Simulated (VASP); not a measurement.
# LaS (Fm-3m) in VASP: a series of runs

Runs on LaS. Level: r2SCAN. Tasks: single point, relaxation of cell and atoms.

Everything below comes from runs of VASP 6.6.1. Logs are shortened: lines on timing, memory, paths and dates and some standing lists are left out, and cuts for length are marked.

## 1. Starting point

Symmetry: Fm-3m, No. 225, cubic system. Conventional cell: a = 5.890 Å, b = 5.890 Å, c = 5.890 Å, α = 90.00°, β = 90.00°, γ = 90.00°. La (site symmetry m-3m) is surrounded by 6 S at 2.94 Å. S (site symmetry m-3m) has 6 La at 2.94 Å as nearest neighbours.

## 2. Single point, r2SCAN (cell and atoms relaxed from 0.94 times the given volume)

Input file POSCAR:

```
LaS
1.0
    0.0000000000      2.9450089559      2.9450089559
    2.9450089559      0.0000000000      2.9450089559
    2.9450089559      2.9450089559      0.0000000000
La S
1 1
Direct
    0.0000000000      0.0000000000      0.0000000000
    0.5000000000      0.5000000000      0.5000000000
```

Input file INCAR.step1:

```
ALGO = Normal
EDIFF = 1E-4
ENCUT = 520
GGA = PE
ISMEAR = -1
LASPH = True
LCHARG = False
LREAL = False
LWAVE = True
NBANDS = 16
NELM = 100
PREC = Accurate
SIGMA = 0.02
```

Input file INCAR.step2:

```
ALGO = Normal
EDIFF = 1E-6
ENCUT = 520
ISIF = 2
ISMEAR = -1
ISTART = 1
LASPH = True
LCHARG = False
LMIXTAU = True
LREAL = False
LWAVE = False
METAGGA = R2SCAN
NBANDS = 16
NELM = 100
PREC = Accurate
SIGMA = 0.02
```

Input file KPOINTS:

```
k-points
0
Gamma
  7 7 7
```

Potentials or basis: VASP PAW PBE potentials, release 64 (La, S).

Launch:

```
> cat potpaw_PBE.64/La/POTCAR potpaw_PBE.64/S/POTCAR > POTCAR
> cp INCAR.step1 INCAR
> mpirun -np 1 vasp_std > vasp.out
> cp INCAR.step2 INCAR
> mpirun -np 1 vasp_std > vasp.out
```

OUTCAR:

```text
EDIFF = 1E-6
   ENCUT = 520
   ISIF = 2
   ISMEAR = -1
   ISTART = 1
   LASPH = True
   LREAL = False
   METAGGA = R2SCAN
   NELM = 100
   PREC = Accurate

 ion  position               nearest neighbor table
   1  0.000  0.000  0.000-   2 2.95   2 2.95   2 2.95   2 2.95   2 2.95   2 2.95
   2  0.500  0.500  0.500-   1 2.95   1 2.95   1 2.95   1 2.95   1 2.95   1 2.95

  LATTYP: Found a face centered cubic cell.
 ALAT       =     5.8900179118

  Lattice vectors:

 A1 = (   0.0000000000,   2.9450089559,   2.9450089559)
 A2 = (   2.9450089559,   0.0000000000,   2.9450089559)
 A3 = (   2.9450089559,   2.9450089559,   0.0000000000)

Analysis of symmetry for initial positions (statically):
=====================================================================
 Subroutine PRICEL returns:
 Original cell was already a primitive cell.

 Routine SETGRP: Setting up the symmetry group for a
 face centered cubic supercell.

 Subroutine GETGRP returns: Found 48 space group operations
 (whereof 48 operations were pure point group operations)
 out of a pool of 48 trial point group operations.

The static configuration has the point symmetry O_h .

Analysis of symmetry for dynamics (positions and initial velocities):
=====================================================================
 Subroutine PRICEL returns:
 Original cell was already a primitive cell.

 Routine SETGRP: Setting up the symmetry group for a
 face centered cubic supercell.

 Subroutine GETGRP returns: Found 48 space group operations
 (whereof 48 operations were pure point group operations)
 out of a pool of 48 trial point group operations.

The dynamic configuration has the point symmetry O_h .

 Subroutine INISYM returns: Found 48 space group operations
 (whereof 48 operations are pure point group operations),
 and found     1 'primitive' translations

----------------------------------------------------------------------------------------

                                     Primitive cell

  volume of cell :      51.0846

  direct lattice vectors                    reciprocal lattice vectors
     0.000000000  2.945008956  2.945008956    -0.169778771  0.169778771  0.169778771
     2.945008956  0.000000000  2.945008956     0.169778771 -0.169778771  0.169778771
     2.945008956  2.945008956  0.000000000     0.169778771  0.169778771 -0.169778771

  length of vectors
     4.164871607  4.164871607  4.164871607     0.294065457  0.294065457  0.294065457

  position of ions in fractional coordinates (direct lattice)
     0.000000000  0.000000000  0.000000000
     0.500000000  0.500000000  0.500000000

  ion indices of the primitive-cell ions
   primitive index   ion index
                 1           1
                 2           2

----------------------------------------------------------------------------------------

 KPOINTS: k-points

Automatic generation of k-mesh.
 Grid dimensions read from file:
 generate k-points for:    7    7    7

 Generating k-lattice:

  Cartesian coordinates                     Fractional coordinates (reciprocal lattice)
    -0.024254110  0.024254110  0.024254110     0.142857143  0.000000000  0.000000000
     0.024254110 -0.024254110  0.024254110     0.000000000  0.142857143  0.000000000
     0.024254110  0.024254110 -0.024254110     0.000000000  0.000000000  0.142857143

  Length of vectors
     0.042009351  0.042009351  0.042009351

  Shift w.r.t. Gamma in fractional coordinates (k-lattice)
     0.000000000  0.000000000  0.000000000

 Subroutine IBZKPT returns following result:
 ===========================================

 Found     20 irreducible k-points:

 Following reciprocal coordinates:
            Coordinates               Weight
  0.000000  0.000000  0.000000      1.000000
  0.142857  0.000000  0.000000      8.000000
  0.285714  0.000000  0.000000      8.000000
  0.428571  0.000000  0.000000      8.000000
  0.142857  0.142857  0.000000      6.000000
  0.285714  0.142857  0.000000     24.000000
[... 12 lines left out ...]
 -0.428571  0.428571  0.142857     24.000000
 -0.285714  0.428571  0.142857     24.000000
   k-points           NKPTS =     20   k-points in BZ     NKDIM =     20   number of bands    NBANDS=     16
   number of dos      NEDOS =    301   number of ions     NIONS =      2
   total plane-waves  NPLWV =  32768
   dimension x,y,z NGX =    32 NGY =   32 NGZ =   32
   dimension x,y,z NGXF=    64 NGYF=   64 NGZF=   64
   ions per type =               1   1
   NGX,Y,Z   is equivalent  to a cutoff of  12.77, 12.77, 12.77 a.u.
   NGXF,Y,Z  is equivalent  to a cutoff of  25.55, 25.55, 25.55 a.u.
 SYSTEM =  unknown system
   PREC   = accura    normal or accurate (medium, high low for compatibility)
   ISTART =      1    job   : 0-new  1-cont  2-samecut
   ICHARG =      0    charge: 1-file 2-atom 10-const
   ISPIN  =      1    spin polarized calculation?
   LNONCOLLINEAR =      F non collinear calculations
   LSORBIT =      F    spin-orbit coupling
   LASPH  =      T    aspherical Exc in radial PAW
   ENCUT  =  520.0 eV  38.22 Ry    6.18 a.u.   7.74  7.74  7.74*2*pi/ulx,y,z
   NELM   =    100;   NELMIN=  2; NELMDL=  0     # of ELM steps
   EDIFF  = 0.1E-05   stopping-criterion for ELM
   LREAL  =      F    real-space projection
   EDIFFG = 0.1E-04   stopping-criterion for IOM
   NSW    =      0    number of steps for IOM
   IBRION =     -1    ionic relax: 0-MD 1-quasi-New 2-CG
   NFREE  =      0    steps in history (QN), initial steepest desc. (CG)
   ISIF   =      2    stress and relaxation
   ISYM   =      2    0-nonsym 1-usesym 2-fastsym
   POTIM  = 0.5000    time-step for ionic-motion
   TEBEG  =    0.0;   TEEND  =   0.0 temperature during run
   PSTRESS=    0.0 pullay stress
   NELECT =      17.0000    total number of electrons
   NUPDOWN=      -1.0000    fix difference up-down
   EMIN   =  10.00;   EMAX   =-10.00  energy-range for DOS
   EFERMI =   0.00;   METHOD = LEGACY
   ISMEAR =    -1;   SIGMA  =   0.02  broadening in eV -4-tet -1-fermi 0-gaus
   EFERMI_NEDOS =   21; number of points for ismear=-14 and -15
   IALGO  =     38    algorithm
   IMIX   =      4    mixing-type and parameters
     AMIX     =   0.40;   BMIX     =  1.00
     AMIX_MAG =   1.60;   BMIX_MAG =  1.00
  volume/ion in A,a.u.               =      25.54       172.37
  Fermi-wavevector in a.u.,A,eV,Ry     =   1.134474  2.143845 17.511121  1.287031
  Thomas-Fermi vector in A             =   2.271178
   LORBIT       =      0    0 simple, 1 ext, 2 COOP (PROOUT), +10 PAW based schemes
   METAGGA = R2SCAN    functional components
   LHFCALC =     F    Hartree Fock is set to
   AEXX    =    0.0000 exact exchange contribution
   IVDW    =     0    specifies the selected vdW correction
   LEPSILON=     F    determine dielectric tensor
   LRPA    =     F    only Hartree local field effects (RPA)
 non-spin polarized calculation
  energy-cutoff  :      520.00
  volume of cell :       51.08
 maximum number of plane-waves:      1392
   NGX = 15   NGY = 15   NGZ = 15

 number of electron      16.9999999 magnetization

 Free energy of the ion-electron system (eV)
  ---------------------------------------------------
  ext. energy  EPLUGINS =         0.00000000
  ---------------------------------------------------
  free energy    TOTEN  =       -42.61910140 eV

  energy without entropy =      -42.61606181  energy(sigma->0) =      -42.61758160

 E-fermi :   9.1175     XC(G=0): -10.5037

 val. band max:        9.0608187014   @ k =  -0.1429   0.1429   0.0000
 cond. band min:       9.1182885476   @ k =   0.1429   0.0000   0.0000
 fundamental gap:      0.0574698462
 Fermi energy:         9.1175365964

 k-point     1 :       0.0000    0.0000    0.0000
  band No.  band energies     occupation
      1     -25.5093      2.00000
      2      -8.6028      2.00000
      3      -8.6028      2.00000
      4      -8.6028      2.00000
      5      -5.7882      2.00000
      6       5.2778      2.00000
[... 8 lines left out ...]
     15      10.7704      0.00000
     16      11.1996      0.00000

 k-point     2 :       0.1429    0.0000    0.0000
  band No.  band energies     occupation
      1     -25.4956      2.00000
      2      -8.8976      2.00000
      3      -8.6125      2.00000
      4      -8.6125      2.00000
      5      -5.4436      2.00000
      6       4.6796      2.00000
[... 8 lines left out ...]
     15      11.2026      0.00000
     16      11.2549      0.00000

 k-point     3 :       0.2857    0.0000    0.0000
  band No.  band energies     occupation
      1     -25.4644      2.00000
      2      -9.4118      2.00000
      3      -8.6339      2.00000
      4      -8.6338      2.00000
      5      -4.8074      2.00000
      6       3.6378      2.00000
[... 8 lines left out ...]
     15      11.2095      0.00000
     16      11.4753      0.00000

 k-point     4 :       0.4286    0.0000    0.0000
  band No.  band energies     occupation
      1     -25.4391      2.00000
      2      -9.7450      2.00000
      3      -8.6508      2.00000
      4      -8.6507      2.00000
      5      -4.3629      2.00000
      6       2.9479      2.00000
[... 8 lines left out ...]
     15      11.2151      0.00000
     16      11.7614      0.00000

 k-point     5 :       0.1429    0.1429    0.0000
  band No.  band energies     occupation
      1     -25.4911      2.00000
      2      -8.8912      2.00000
      3      -8.6520      2.00000
      4      -8.6520      2.00000
      5      -5.4021      2.00000
      6       4.1812      2.00000
[... 8 lines left out ...]
     15      11.2238      0.00000
     16      11.2638      0.00000

 k-point     6 :       0.2857    0.1429    0.0000
  band No.  band energies     occupation
      1     -25.4659      2.00000
      2      -9.2447      2.00000
      3      -8.6920      2.00000
      4      -8.6747      2.00000
      5      -5.0285      2.00000
      6       3.6370      2.00000
[... 8 lines left out ...]
     15      11.2050      0.00000
     16      11.3609      0.00000

 k-point     7 :       0.4286    0.1429    0.0000
  band No.  band energies     occupation
      1     -25.4388      2.00000
      2      -9.5824      2.00000
      3      -8.7192      2.00000
      4      -8.7027      2.00000
      5      -4.6586      2.00000
      6       3.3310      2.00000
[... 8 lines left out ...]
     15      11.1834      0.00000
     16      11.4948      0.00000

 k-point     8 :      -0.4286    0.1429    0.0000
  band No.  band energies     occupation
      1     -25.4304      2.00000
      2      -9.6830      2.00000
      3      -8.7684      2.00000
      4      -8.6763      2.00000
      5      -4.5106      2.00000
      6       3.1373      2.00000
[... 8 lines left out ...]
     15      11.1740      0.00000
     16      11.7153      0.00000

 k-point     9 :      -0.2857    0.1429    0.0000
  band No.  band energies     occupation
      1     -25.4471      2.00000
      2      -9.5084      2.00000
      3      -8.7734      2.00000
      4      -8.6322      2.00000
      5      -4.6754      2.00000
      6       3.3050      2.00000
[... 8 lines left out ...]
     15      11.1750      0.00000
     16      11.6063      0.00000
[... 96 lines left out ...]
 k-point    15 :       0.4286    0.4286    0.0000
  band No.  band energies     occupation
      1     -25.4185      2.00000
      2      -9.2594      2.00000
      3      -8.8477      2.00000
      4      -8.8477      2.00000
      5      -5.5923      2.00000
      6       4.5742      2.00000
[... 8 lines left out ...]
     15      11.4407      0.00000
     16      11.4448      0.00000

 k-point    16 :      -0.4286    0.4286    0.0000
  band No.  band energies     occupation
      1     -25.4138      2.00000
      2      -9.2143      2.00000
      3      -9.0095      2.00000
      4      -8.8339      2.00000
      5      -5.4822      2.00000
      6       4.7393      2.00000
[... 8 lines left out ...]
     15      11.1915      0.00000
     16      11.4343      0.00000

 k-point    17 :       0.4286    0.2857    0.1429
  band No.  band energies     occupation
      1     -25.4430      2.00000
      2      -9.3840      2.00000
      3      -8.8276      2.00000
      4      -8.6951      2.00000
      5      -4.9153      2.00000
      6       3.5452      2.00000
[... 8 lines left out ...]
     15      11.1671      0.00000
     16      11.4793      0.00000

 k-point    18 :      -0.4286    0.2857    0.1429
  band No.  band energies     occupation
      1     -25.4245      2.00000
      2      -9.4835      2.00000
      3      -8.9018      2.00000
      4      -8.7537      2.00000
      5      -4.8325      2.00000
      6       3.5515      2.00000
[... 8 lines left out ...]
     15      11.1362      0.00000
     16      11.5901      0.00000

 k-point    19 :      -0.4286    0.4286    0.1429
  band No.  band energies     occupation
      1     -25.4171      2.00000
      2      -9.2650      2.00000
      3      -8.9229      2.00000
      4      -8.9130      2.00000
      5      -5.2681      2.00000
      6       4.2388      2.00000
[... 8 lines left out ...]
     15      11.1419      0.00000
     16      11.4973      0.00000

 k-point    20 :      -0.2857    0.4286    0.1429
  band No.  band energies     occupation
      1     -25.4148      2.00000
      2      -9.2348      2.00000
      3      -9.0871      2.00000
      4      -8.8712      2.00000
      5      -5.0862      2.00000
      6       3.8303      2.00000
[... 8 lines left out ...]
     15      11.1112      0.00000
     16      11.5631      0.00000

------------------------ aborting loop because EDIFF is reached ----------------------------------------

  FORCE on cell =-STRESS in cart. coord.  units (eV):
  Direction    XX          YY          ZZ          XY          YZ          ZX
  --------------------------------------------------------------------------------------
  -------------------------------------------------------------------------------------
  Total       -0.0748737     -0.0748737     -0.0748737     -0.0000000      0.0000000      0.0000000
  in kB       -2.3482815     -2.3482815     -2.3482815     -0.0000000      0.0000000      0.0000000
  external PRESSURE =      -2.3482815 kB  Pullay stress =       0.0000000 kB

 VOLUME and BASIS-vectors are now :
 -----------------------------------------------------------------------------
  energy-cutoff  :      520.00
  volume of cell :       51.08
      direct lattice vectors                 reciprocal lattice vectors
     0.000000000  2.945008956  2.945008956    -0.169778771  0.169778771  0.169778771
     2.945008956  0.000000000  2.945008956     0.169778771 -0.169778771  0.169778771
     2.945008956  2.945008956  0.000000000     0.169778771  0.169778771 -0.169778771

 POSITION                                       TOTAL-FORCE (eV/Angst)
 -----------------------------------------------------------------------------------
      0.00000      0.00000      0.00000         0.000000      0.000000      0.000000
      2.94501      2.94501      2.94501         0.000000      0.000000     -0.000000
 -----------------------------------------------------------------------------------
    total drift:                               -0.000000      0.000000      0.000000

  FREE ENERGIE OF THE ION-ELECTRON SYSTEM (eV)
  ---------------------------------------------------
  free  energy   TOTEN  =       -42.6191013991 eV

  energy  without entropy=      -42.6160618086  energy(sigma->0) =      -42.61758160
```

Wall time 45 s (1 thread of Intel Xeon Platinum 8488C (Sapphire Rapids), shared host); peak memory 0.2 GiB.

What came out:

```yaml
Free_energy: -42.6191 eV
Pressure: -0.2 GPa
Band_gap_on_the_k_mesh: none (metal or under the smearing width)
```

Levels at points of the mesh, in eV from the Fermi level:
```tsv
k point	band 6	band 7	band 8	band 9	band 10	band 11
(0.00, 0.00, 0.00)	-3.84	-3.84	-3.84	0.04	0.04	0.04
```

Caveat: the PAW data sets were made with another functional, which shifts forces and pressure a little. The run has no spin-orbit coupling, so splittings on La are missing.

(Continued in part 2 of 4.)
